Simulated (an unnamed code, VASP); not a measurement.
# HgS: VASP beside the unnamed code

Aim: how closely do two programs agree when they are given the same cell, functional and k mesh?

Calculated with the unnamed code; plane waves, with VASP 6.6.1 beside it; electric field gradients at LDA, electric field gradients at PBE and electric field gradients at PBEsol.

## (1) The starting structure

It takes space group P3_221 (No. 154, trigonal). Conventional cell: a = 4.431 Å, b = 4.431 Å, c = 9.746 Å, α = 90.00°, β = 90.00°, γ = 120.00°. Nearest to Hg lie 2 S at 2.36 Å. Nearest to S lie 2 Hg at 2.36 Å. Farther neighbours and most contacts between anions are not listed.

## (2) VASP: electric field gradients, LDA

Field gradients test the density near the nuclei, where the PAW reconstruction matters most.

Lines of VASP's logs that name or quote its potential files are left out.

File INCAR:

```
SYSTEM = HgS
PREC = Accurate
ENCUT = 400
EDIFF = 1E-07
NELM = 100
ISMEAR = -1
SIGMA = 0.05
LREAL = .FALSE.
ALGO = Normal
GGA = CA
NBANDS = 33
LORBIT = 11
LWAVE = .FALSE.
LCHARG = .FALSE.
KPAR = 2
LEFG = .TRUE.
ICORELEVEL = 1
LASPH = .TRUE.
```

File POSCAR:

```
HgS
1.0
    4.4307081365      0.0000000000      0.0000000000
   -2.2153540683      3.8371058030      0.0000000000
    0.0000000000      0.0000000000      9.7455910000
Hg S
3 3
Direct
    0.2310625660      0.0000000000      0.6666666700
    0.7689374340      0.7689374340      0.0000000000
    0.0000000000      0.2310625660      0.3333333300
    0.5525781370      0.0000000000      0.1666666700
    0.4474218630      0.4474218630      0.5000000000
    0.0000000000      0.5525781370      0.8333333300
```

File KPOINTS:

```
Automatic mesh
0
Gamma
9 9 4
0 0 0
```

Potentials, in the order of the species: Hg and S (PBE family, release 64).

The run is started by

```
$ mpirun -np 2 vasp_std
```

Numbers of over 12 decimals in the logs are rounded to 6 here.

Log:

```text
[banner, memory and clock lines left out]
running    2 mpi-ranks, on    1 nodes
 distrk:  each k-point on    1 cores,    2 groups
 distr:  one band on    1 cores,    1 groups

 POSCAR found type information on POSCAR HgS
 POSCAR found :  2 types and       6 ions
|                                                                             |
|               ----> ADVICE to this user running VASP <----                  |
|                                                                             |
|     You enforced a specific xc type in the INCAR file but a different       |
|     [... a line on the potential file left out ...]
|     I HOPE YOU KNOW WHAT YOU ARE DOING!                                     |
|                                                                             |

 LDA part: xc-table for (Slater(with rela. corr.)+CA(PZ))
 , standard interpolation
 POSCAR, INCAR and KPOINTS ok, starting setup
 FFT: planning ... GRIDC
 FFT: planning ... GRID_SOFT
 FFT: planning ... GRID
 WAVECAR not read
 entering main loop
       N       E                     dE             d eps       ncg     rms          rms(c)
DAV:   1     0.334500487310E+03    0.33450E+03   -0.21841E+04  2838   0.119E+03
DAV:   2     0.130121804513E+01   -0.33320E+03   -0.32428E+03  3196   0.316E+02
DAV:   3    -0.192735139278E+02   -0.20575E+02   -0.20452E+02  3425   0.766E+01
DAV:   4    -0.195478770461E+02   -0.27436E+00   -0.27396E+00  3228   0.910E+00
DAV:   5    -0.195525321314E+02   -0.46551E-02   -0.46532E-02  3460   0.120E+00    0.153E+01
DAV:   6    -0.175385335168E+02    0.20140E+01   -0.58582E+00  3680   0.231E+01    0.118E+01
DAV:   7    -0.175527507794E+02   -0.14217E-01   -0.15760E+00  3302   0.575E+00    0.531E+00
DAV:   8    -0.175223235709E+02    0.30427E-01   -0.16630E-01  3199   0.317E+00    0.956E-01
DAV:   9    -0.175172381281E+02    0.50854E-02   -0.25349E-02  3181   0.136E+00    0.158E-01
DAV:  10    -0.175173976973E+02   -0.15957E-03   -0.18543E-03  3226   0.220E-01    0.139E-01
DAV:  11    -0.175173948696E+02    0.28277E-05   -0.46698E-04  3251   0.166E-01    0.381E-02
DAV:  12    -0.175173817995E+02    0.13070E-04   -0.80880E-05  3206   0.733E-02    0.131E-02
DAV:  13    -0.175173822219E+02   -0.42243E-06   -0.33752E-06  3376   0.104E-02    0.672E-03
DAV:  14    -0.175173820514E+02    0.17047E-06   -0.70297E-07  3199   0.608E-03    0.198E-03
DAV:  15    -0.175173820526E+02   -0.12315E-08   -0.11523E-07  1584   0.173E-03
ion   1
     0.0000000    -0.0000000     9.0982167    -2.3558549    -0.0000000     4.5814651
     0.0000680    -0.0000000     9.0982166    -2.3558549    -0.0000000     4.5814650
     0.0000937    -0.0000000     9.0982164    -2.3558549    -0.0000000     4.5814649
     0.0001290    -0.0000000     9.0982162    -2.3558548    -0.0000000     4.5814648
     0.0001777    -0.0000000     9.0982158    -2.3558547    -0.0000000     4.5814646

     0.0000000    -0.0000001  -533.1569361   145.3207341     0.0000000  -280.1267297
     0.0000680    -0.0000001  -531.8407918   144.9670283     0.0000000  -279.4472572
     0.0000937    -0.0000001  -531.2048511   144.7960734     0.0000000  -279.1190420
     0.0001290    -0.0000001  -530.2303044   144.5340637     0.0000000  -278.6161268
     0.0001777    -0.0000001  -528.7433906   144.1342573     0.0000000  -277.8488910

ion   2
     0.0000000     3.9676651    -4.5491083    -2.3558549     7.8792868    -2.2907325
     0.0000680     3.9676651    -4.5491083    -2.3558549     7.8792867    -2.2907325
     0.0000937     3.9676650    -4.5491082    -2.3558549     7.8792866    -2.2907325
     0.0001290     3.9676649    -4.5491081    -2.3558548     7.8792864    -2.2907324
     0.0001777     3.9676647    -4.5491079    -2.3558547     7.8792860    -2.2907323

     0.0000000  -242.5968642   266.5784680   145.3207341  -461.7274508   140.0633647
     0.0000680  -242.0084238   265.9203959   144.9670283  -460.5876364   139.7236285
     0.0000937  -241.7241811   265.6024255   144.7960734  -460.0368956   139.5595209
     0.0001290  -241.2886437   265.1151522   144.5340637  -459.1929135   139.3080633
     0.0001777  -240.6241981   264.3716953   144.1342573  -457.9052083   138.9244454

ion   3
     0.0000000    -3.9676651    -4.5491083    -2.3558549    -7.8792868    -2.2907325
     0.0000680    -3.9676651    -4.5491083    -2.3558549    -7.8792867    -2.2907325
     0.0000937    -3.9676650    -4.5491082    -2.3558549    -7.8792866    -2.2907325
     0.0001290    -3.9676649    -4.5491081    -2.3558548    -7.8792864    -2.2907324
     0.0001777    -3.9676647    -4.5491079    -2.3558547    -7.8792860    -2.2907323

     0.0000000   242.5968640   266.5784680   145.3207341   461.7274508   140.0633647
     0.0000680   242.0084237   265.9203959   144.9670283   460.5876364   139.7236285
     0.0000937   241.7241809   265.6024255   144.7960735   460.0368956   139.5595209
     0.0001290   241.2886435   265.1151522   144.5340637   459.1929135   139.3080633
     0.0001777   240.6241979   264.3716953   144.1342573   457.9052083   138.9244454

ion   4
     0.0000000    -0.0000000    -6.0479344    -2.0640230     0.0000000    -3.8593747
     0.0000369    -0.0000000    -6.0479343    -2.0640230     0.0000000    -3.8593747
     0.0000508    -0.0000000    -6.0479343    -2.0640230     0.0000000    -3.8593747
     0.0000700    -0.0000000    -6.0479343    -2.0640230     0.0000000    -3.8593746
     0.0000964    -0.0000000    -6.0479342    -2.0640229     0.0000000    -3.8593746

     0.0000000    -0.0000000  -101.5239782   -35.9737335     0.0000000   -63.1193257
     0.0000369    -0.0000000  -101.5236858   -35.9736296     0.0000000   -63.1191444
     0.0000508    -0.0000000  -101.5235082   -35.9735665     0.0000000   -63.1190342
     0.0000700    -0.0000000  -101.5232130   -35.9734616     0.0000000   -63.1188510
     0.0000964    -0.0000000  -101.5227262   -35.9732886     0.0000000   -63.1185490

ion   5
     0.0000000    -3.3423165     3.0239672    -2.0640230    -5.2376648     1.9296873
     0.0000369    -3.3423165     3.0239672    -2.0640230    -5.2376648     1.9296873
     0.0000508    -3.3423165     3.0239672    -2.0640230    -5.2376647     1.9296873
     0.0000700    -3.3423165     3.0239671    -2.0640230    -5.2376647     1.9296873
     0.0000964    -3.3423164     3.0239671    -2.0640229    -5.2376646     1.9296873

     0.0000000   -54.6629396    50.7619891   -35.9737335   -87.9223442    31.5596629
     0.0000369   -54.6627825    50.7618429   -35.9736296   -87.9220910    31.5595722
     0.0000508   -54.6626871    50.7617541   -35.9735665   -87.9219372    31.5595171
     0.0000700   -54.6625284    50.7616065   -35.9734616   -87.9216815    31.5594255
     0.0000964   -54.6622669    50.7613631   -35.9732886   -87.9212600    31.5592745

ion   6
     0.0000000     3.3423165     3.0239672    -2.0640230     5.2376648     1.9296873
     0.0000369     3.3423165     3.0239672    -2.0640230     5.2376648     1.9296873
     0.0000508     3.3423165     3.0239672    -2.0640230     5.2376647     1.9296873
     0.0000700     3.3423165     3.0239671    -2.0640230     5.2376647     1.9296873
     0.0000964     3.3423164     3.0239671    -2.0640229     5.2376646     1.9296873

     0.0000000    54.6629395    50.7619891   -35.9737335    87.9223442    31.5596629
     0.0000369    54.6627825    50.7618429   -35.9736296    87.9220910    31.5595722
     0.0000508    54.6626870    50.7617541   -35.9735665    87.9219372    31.5595171
     0.0000700    54.6625284    50.7616065   -35.9734616    87.9216815    31.5594255
     0.0000964    54.6622669    50.7613631   -35.9732886    87.9212600    31.5592745

   1 F= -.17517382E+02 E0= -.17517382E+02  d E =-.214531E-08
```

Hardware: 2 MPI ranks of Intel Xeon 6975P-C (Granite Rapids), shared host.

Parts of OUTCAR (step 2):

```text
ion  position               nearest neighbor table
   1  0.231  0.000  0.667-   6 2.36   5 2.36   2 3.70   3 3.70
   2  0.769  0.769  0.000-   6 2.36   4 2.36   1 3.70   3 3.70
   3  0.000  0.231  0.333-   4 2.36   5 2.36   2 3.70   1 3.70
   4  0.553  0.000  0.167-   3 2.36   2 2.36
   5  0.447  0.447  0.500-   3 2.36   1 2.36
   6  0.000  0.553  0.833-   1 2.36   2 2.36

  LATTYP: Found a hexagonal cell.
 ALAT       =     4.4307081365
 C/A-ratio  =     2.1995560754

 Subroutine GETGRP returns: Found  6 space group operations
 (whereof  2 operations were pure point group operations)

The static configuration has the point symmetry C_2 .
 The point group associated with its full space group is D_3 .

 Found     43 irreducible k-points:

   k-points           NKPTS =     43   k-points in BZ     NKDIM =     43   number of bands    NBANDS=     33

   dimension x,y,z NGX =    30 NGY =   30 NGZ =   64
   dimension x,y,z NGXF=    60 NGYF=   60 NGZF=  128

   ENCUT  =  400.0 eV  29.40 Ry    5.42 a.u.   7.23  7.23 15.89*2*pi/ulx,y,z

   NELECT =      54.0000    total number of electrons

 k-points in reciprocal lattice and weights: Automatic mesh
   0.00000000  0.00000000  0.00000000       0.003
   0.11111111  0.00000000  0.00000000       0.019
   0.22222222  0.00000000  0.00000000       0.019
   0.33333333 -0.00000000  0.00000000       0.019
   0.44444444  0.00000000  0.00000000       0.019
   0.11111111  0.11111111  0.00000000       0.019
   0.22222222  0.11111111  0.00000000       0.037
   0.33333333  0.11111111  0.00000000       0.037
   0.44444444  0.11111111  0.00000000       0.019
[...]
0.33333333  0.22222222  0.50000000       0.037
   0.33333333  0.33333333  0.50000000       0.006

 the core state eigenenergies are
   1-  1s -83141.8985  2s -14729.4875  2p -12696.9177  3s  -3492.1938  3p  -2905.2364
       3d  -2288.9633  4s   -764.5252  4p   -572.1569  4d   -344.2570  4f    -91.5973
       5s   -113.6718  5p    -61.9655
   2-  1s -83141.8985  2s -14729.4875  2p -12696.9177  3s  -3492.1938  3p  -2905.2364
       3d  -2288.9633  4s   -764.5252  4p   -572.1569  4d   -344.2570  4f    -91.5973
       5s   -113.6718  5p    -61.9655
   3-  1s -83141.8985  2s -14729.4875  2p -12696.9177  3s  -3492.1938  3p  -2905.2364
       3d  -2288.9633  4s   -764.5252  4p   -572.1569  4d   -344.2570  4f    -91.5973
       5s   -113.6718  5p    -61.9655
   4-  1s  -2397.9760  2s   -204.0239  2p   -148.7987
   5-  1s  -2397.9760  2s   -204.0239  2p   -148.7987
   6-  1s  -2397.9760  2s   -204.0239  2p   -148.7987

 E-fermi :   1.5552

 k-point     1 :       0.0000    0.0000    0.0000
  band No.  band energies     occupation
    ...
     23      -0.6330      2.00000
     24      -0.6330      2.00000
     25       0.5220      2.00000
     26       0.5855      2.00000
     27       0.5855      2.00000
     28       2.3524      0.00000
     29       3.9648      0.00000
     30       3.9648      0.00000
     31       5.2136      0.00000
     32       5.2136      0.00000
    ...

 k-point     2 :       0.1111    0.0000    0.0000
  band No.  band energies     occupation
    ...
     23      -0.6659      2.00000
     24      -0.4567      2.00000
     25       0.3180      2.00000
     26       0.4305      2.00000
     27       0.5720      2.00000
     28       2.4787      0.00000
     29       4.1714      0.00000
     30       4.2498      0.00000
     31       4.9251      0.00000
     32       5.1428      0.00000
    ...

 k-point     3 :       0.2222    0.0000    0.0000
  band No.  band energies     occupation
    ...
     23      -0.8382      2.00000
     24      -0.6321      2.00000
     25      -0.1002      2.00000
     26       0.2510      2.00000
     27       0.4876      2.00000
     28       2.9523      0.00000
     29       4.0104      0.00000
     30       4.4573      0.00000
     31       4.5699      0.00000
     32       5.5686      0.00000
    ...

  Total       -3.2585678     -3.2585678     -3.6989677      0.0000000      0.0000000      0.0000000
  in kB      -31.5102785    -31.5102785    -35.7689361      0.0000000      0.0000000      0.0000000
  external PRESSURE =     -32.9298310 kB  Pullay stress =       0.0000000 kB

  energy-cutoff  :      400.00
  volume of cell :      165.69
      direct lattice vectors                 reciprocal lattice vectors
     4.430708136  0.000000000  0.000000000     0.225697557  0.130306545  0.000000000
    -2.215354068  3.837105803  0.000000000     0.000000000  0.260613090  0.000000000
     0.000000000  0.000000000  9.745591000     0.000000000  0.000000000  0.102610504

 POSITION                                       TOTAL-FORCE (eV/Angst)
 -----------------------------------------------------------------------------------
      1.02377      0.00000      6.49706        -0.001847     -0.000000     -0.000000
      1.70347      2.95049      0.00000         0.000924      0.001600      0.000000
     -0.51189      0.88661      3.24853         0.000924     -0.001600      0.000000
      2.44831      0.00000      1.62427         0.073077      0.000000      0.000000
      0.99120      1.71681      4.87280        -0.036539     -0.063287      0.000000
     -1.22416      2.12030      8.12133        -0.036539      0.063287     -0.000000
 -----------------------------------------------------------------------------------
    total drift:                               -0.000006      0.000042     -0.000000

  FREE ENERGIE OF THE ION-ELECTRON SYSTEM (eV)
  ---------------------------------------------------
  free  energy   TOTEN  =       -17.5173820526 eV

  energy  without entropy=      -17.5173820505  energy(sigma->0) =      -17.51738205

 Electric field gradients after diagonalization (V/A^2)
 (convention: |V_zz| > |V_xx| > |V_yy|)
----------------------------------------------------------------------
 ion       V_xx      V_yy      V_zz     asymmetry (V_yy - V_xx)/ V_zz
----------------------------------------------------------------------
   1     397.506   383.520  -781.026       0.018
   2     397.504   383.521  -781.025       0.018
   3     397.506   383.520  -781.026       0.018
   4     106.910    46.325  -153.234       0.395
   5     106.910    46.324  -153.234       0.395
   6     106.910    46.325  -153.234       0.395
----------------------------------------------------------------------

 total charge
# of ion       s       p       d       tot
------------------------------------------
    1        0.810   0.342   9.336  10.489
    2        0.810   0.342   9.336  10.489
    3        0.810   0.342   9.336  10.489
    4        1.343   2.270   0.000   3.613
    5        1.343   2.270   0.000   3.613
    6        1.343   2.270   0.000   3.613
--------------------------------------------------
tot          6.461   7.836  28.009  42.306

[... 3 further parts left out ...]
```

The gap is read on the k-mesh alone, so it is an upper bound where the band edges lie off the mesh. These are scalar-relativistic Kohn-Sham levels of the ground state, with no core hole, so they are not binding energies. The atoms bear forces, and field gradients depend strongly on their positions.

(Part 1 of 3 ends here.)

[Lines on the potential files, build, host, timing and source positions are cut from VASP's logs without a mark.]

[Logs are printed without paths, hosts, clocks, repeated set-up lines and the standing remarks that a program may print on its own settings, such as how far it seeks lower states.]

[Hosts, paths, dates, database ids (printed as entryN), source tags and the programs' standing remarks are cut or masked in the printed files.]
